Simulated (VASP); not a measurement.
# GdZn (Pm-3m) in VASP: relaxation of cell and atoms with PBEsol+U

Aim: the relaxation of cell and atoms of GdZn with PBEsol+U.

Everything below comes from runs of VASP 6.6.1. Logs are shortened: lines on timing, memory, paths and dates and some standing lists are left out, and cuts for length are marked.

**1. The cell of the first run**

Symmetry: Pm-3m, No. 221, cubic system. Conventional cell: a = 3.618 Å, b = 3.618 Å, c = 3.618 Å, α = 90.00°, β = 90.00°, γ = 90.00°. Within 4.1 Å of Gd (site symmetry m-3m) lie 8 Zn at 3.13 Å and 6 Gd at 3.62 Å. Zn (site symmetry m-3m) has 8 Gd at 3.13 Å and 6 Zn at 3.62 Å within 4.1 Å.

**2. Relaxation of cell and atoms, PBEsol+U, non-collinear spin, typed start, spin-orbit coupling**

Contents of INCAR:

```
SYSTEM = GdZn
PREC = Accurate
ENCUT = 600
EDIFF = 1E-7
ISMEAR = 0
SIGMA = 0.1
LREAL = .False.
LASPH = .True.
NELM = 150
ALGO = Normal
ISIF = 3
LWAVE = .False.
LCHARG = .False.
MAGMOM = 0 0 7 0 0 0
LORBIT = 11
LSORBIT = .True.
GGA_COMPAT = .False.
LORBMOM = .True.
LMAXMIX = 6
LDAU = .True.
LDAUTYPE = 2
LDAUL = 3 -1
LDAUU = 6 0
LDAUJ = 0 0
LDAUPRINT = 1
GGA = PS
IBRION = 2
NSW = 80
EDIFFG = -0.005
KPAR = 4
```

Contents of KPOINTS:

```
regular mesh
0
Gamma
  10 10 10
  0 0 0
```

Contents of POSCAR:

```
GdZn
1.0
    3.6180000000      0.0000000000      0.0000000000
    0.0000000000      3.6180000000      0.0000000000
    0.0000000000      0.0000000000      3.6180000000
Gd Zn
1 1
Direct
    0.0000000000      0.0000000000      0.0000000000
    0.5000000000      0.5000000000      0.5000000000
```

Potentials or basis: VASP PAW PBE potentials, release 64 (Gd, Zn).

Launch:

```console
cat potpaw_PBE.64/Gd/POTCAR potpaw_PBE.64/Zn/POTCAR > POTCAR
mpirun -np 4 vasp_ncl > vasp.out
```

OUTCAR:

```text
SYSTEM = GdZn
   PREC = Accurate
   ENCUT = 600
   EDIFF = 1E-7
   ISMEAR = 0
   LREAL = .False.
   LASPH = .True.
   NELM = 150
   ISIF = 3
   LORBIT = 11
   LSORBIT = .True.
   GGA = PS
   IBRION = 2
   NSW = 80
   EDIFFG = -0.005

 ion  position               nearest neighbor table
   1  0.000  0.000  0.000-   2 3.13   2 3.13   2 3.13   2 3.13   2 3.13   2 3.13   2 3.13   2 3.13

   2  0.500  0.500  0.500-   1 3.13   1 3.13   1 3.13   1 3.13   1 3.13   1 3.13   1 3.13   1 3.13

  LATTYP: Found a simple cubic cell.
 ALAT       =     3.6180000000

  Lattice vectors:

 A1 = (   3.6180000000,   0.0000000000,   0.0000000000)
 A2 = (   0.0000000000,   3.6180000000,   0.0000000000)
 A3 = (   0.0000000000,   0.0000000000,   3.6180000000)

Analysis of symmetry for initial positions (statically):
=====================================================================
 Subroutine PRICEL returns:
 Original cell was already a primitive cell.

 Routine SETGRP: Setting up the symmetry group for a
 simple cubic supercell.

 Subroutine GETGRP returns: Found 48 space group operations
 (whereof 48 operations were pure point group operations)
 out of a pool of 48 trial point group operations.

The static configuration has the point symmetry O_h .

Analysis of symmetry for dynamics (positions and initial velocities):
=====================================================================
 Subroutine PRICEL returns:
 Original cell was already a primitive cell.

 Routine SETGRP: Setting up the symmetry group for a
 simple cubic supercell.

 Subroutine GETGRP returns: Found 48 space group operations
 (whereof 48 operations were pure point group operations)
 out of a pool of 48 trial point group operations.

The dynamic configuration has the point symmetry O_h .

Analysis of structural, dynamic, and magnetic symmetry:
=====================================================================
 Subroutine PRICEL returns:
 Original cell was already a primitive cell.

 Routine SETGRP: Setting up the symmetry group for a
 simple cubic supercell.

 Subroutine GETGRP returns: Found  8 space group operations
 (whereof  8 operations were pure point group operations)
 out of a pool of 48 trial point group operations.

The overall configuration has the point symmetry C_4h.

 Subroutine INISYM returns: Found  8 space group operations
 (whereof  8 operations are pure point group operations),
 and found     1 'primitive' translations

[... 1420 lines left out ...]
  ---------------------------------------------------
  free  energy   TOTEN  =       -14.6075273427 eV

  energy  without entropy=      -14.6019305158  energy(sigma->0) =      -14.60472893

 reached required accuracy - stopping structural energy minimisation

 orbital moment (x)

 # of ion     p       d       f       tot
 ------------------------------------------------
  1        -0.000   0.000  -0.000  -0.000
  2         0.000  -0.000   0.000  -0.000
 ------------------------------------------------
           -0.000  -0.000  -0.000  -0.000

 orbital moment (y)

 # of ion     p       d       f       tot
 ------------------------------------------------
  1         0.000  -0.000   0.000   0.000
  2        -0.000  -0.000   0.000  -0.000
 ------------------------------------------------
            0.000  -0.000   0.000   0.000

 orbital moment (z)

 # of ion     p       d       f       tot
 ------------------------------------------------
  1        -0.010  -0.020   0.017  -0.013
  2        -0.001   0.002   0.000   0.001
 ------------------------------------------------
           -0.011  -0.018   0.017  -0.012

 Spin-Orbit-Coupling matrix elements

 Ion:    1  E_soc:     -1.2556894
 l=   1
     0.0000000    -0.1649775    -0.1652659
    -0.1649775     0.0000000    -0.1649775
    -0.1652659    -0.1649775     0.0000000
 l=   2
     0.0000000    -0.0003411     0.0000000    -0.0003411    -0.0022400
    -0.0003411     0.0000000    -0.0014001    -0.0003647    -0.0004677
     0.0000000    -0.0014001     0.0000000    -0.0014001     0.0000000
    -0.0003411    -0.0003647    -0.0014001     0.0000000    -0.0004677
    -0.0022400    -0.0004677     0.0000000    -0.0004677     0.0000000
 l=   3
     0.0000000    -0.0066219     0.0000000     0.0000000     0.0000000    -0.0066059    -0.0019708
    -0.0066219     0.0000000    -0.0109400     0.0000000    -0.0109400    -0.0010465    -0.0066219
     0.0000000    -0.0109400     0.0000000    -0.0260510    -0.0002820    -0.0109322     0.0000000
     0.0000000     0.0000000    -0.0260510     0.0000000    -0.0260510     0.0000000     0.0000000
     0.0000000    -0.0109400    -0.0002820    -0.0260510     0.0000000    -0.0109322     0.0000000
    -0.0066059    -0.0010465    -0.0109322     0.0000000    -0.0109322     0.0000000    -0.0066059
    -0.0019708    -0.0066219     0.0000000     0.0000000     0.0000000    -0.0066059     0.0000000

 Ion:    2  E_soc:     -0.0081869
 l=   1
     0.0000000    -0.0003028    -0.0002259
    -0.0003028     0.0000000    -0.0003028
    -0.0002259    -0.0003028     0.0000000
 l=   2
     0.0000000    -0.0002553     0.0000000    -0.0002553    -0.0008268
    -0.0002553     0.0000000    -0.0006246    -0.0002585    -0.0002083
     0.0000000    -0.0006246     0.0000000    -0.0006246     0.0000000
    -0.0002553    -0.0002585    -0.0006246     0.0000000    -0.0002083
    -0.0008268    -0.0002083     0.0000000    -0.0002083     0.0000000
 l=   3
     0.0000000     0.0000000     0.0000000     0.0000000     0.0000000     0.0000000     0.0000000
     0.0000000     0.0000000     0.0000000     0.0000000     0.0000000     0.0000000     0.0000000
     0.0000000     0.0000000     0.0000000     0.0000000     0.0000000     0.0000000     0.0000000
     0.0000000     0.0000000     0.0000000     0.0000000     0.0000000     0.0000000     0.0000000
     0.0000000     0.0000000     0.0000000     0.0000000     0.0000000     0.0000000     0.0000000
     0.0000000     0.0000000     0.0000000     0.0000000     0.0000000     0.0000000     0.0000000
     0.0000000     0.0000000     0.0000000     0.0000000     0.0000000     0.0000000     0.0000000

 total charge

# of ion       s       p       d       f       tot
--------------------------------------------------
    1        2.052   5.596   0.625   6.935  15.208
    2        0.691   0.419   9.689   0.000  10.798
--------------------------------------------------
tot          2.743   6.015  10.314   6.935  26.006

 magnetization (x)

# of ion       s       p       d       f       tot
--------------------------------------------------
    1       -0.000  -0.000  -0.000  -0.000  -0.000
    2       -0.000   0.000   0.000   0.000   0.000
--------------------------------------------------
tot         -0.000   0.000  -0.000  -0.000   0.000

 magnetization (y)

# of ion       s       p       d       f       tot
--------------------------------------------------
    1       -0.000  -0.000  -0.000   0.000  -0.000
    2       -0.000  -0.000   0.000   0.000  -0.000
--------------------------------------------------
tot         -0.000  -0.000  -0.000   0.000  -0.000

 magnetization (z)

# of ion       s       p       d       f       tot
--------------------------------------------------
    1        0.002  -0.051   0.236   6.867   7.054
    2       -0.023   0.039   0.013   0.000   0.029
--------------------------------------------------
tot         -0.021  -0.012   0.249   6.867   7.083
```

Wall time 19 min (4 MPI ranks of Intel Xeon Platinum 8259CL at 2.50GHz (Skylake/Cascade Lake), shared host); peak memory 0.78 GiB.

Results:

| Quantity | Value |
| --- | --- |
| Free energy | -14.6075 eV |
| Relaxed volume | 22.31 Å³/atom |
| Relaxed cell | a = 3.547 Å, b = 3.547 Å, c = 3.546 Å, α = 90.00°, β = 90.00°, γ = 90.00° |
| Space group after relaxing (to 0.1 Å) | Pm-3m (No. 221) |
| Energy gained by relaxing | 15.1 meV/atom |
| Ionic steps | 3 |
| Pressure after relaxing | 0.0 GPa |
| Net moment | 7.69 μB per cell |
| Valence electrons inside the program's atomic spheres | Gd 15.21; Zn 10.80 |

Step by step:
```tsv
step	energy change (eV)	largest force (eV/Å)	pressure (GPa)	volume (Å³)
1	0.0000	0.0000	-3.37	47.36
2	-0.0286	0.0000	0.87	44.03
3	-0.0302	0.0000	0.02	44.62
```

Final structure:
```yaml
crystal:
  lattice:
    - [3.54705, 0.00000, 0.00000]
    - [0.00000, 3.54705, 0.00000]
    - [0.00000, 0.00000, 3.54646]
  atoms:
    - { symbol: Gd, position: [0.00000, 0.00000, 0.00000] }
    - { symbol: Zn, position: [0.50000, 0.50000, 0.50000] }
```

Moments on the atoms (μB; x, y, z):
```
Gd  0.00 0.00 7.05
Zn  0.00 0.00 0.03
```

Caveat: the PAW data sets were made with another functional, which shifts forces and pressure a little. The state reached can hang on the start; a lower one may exist.
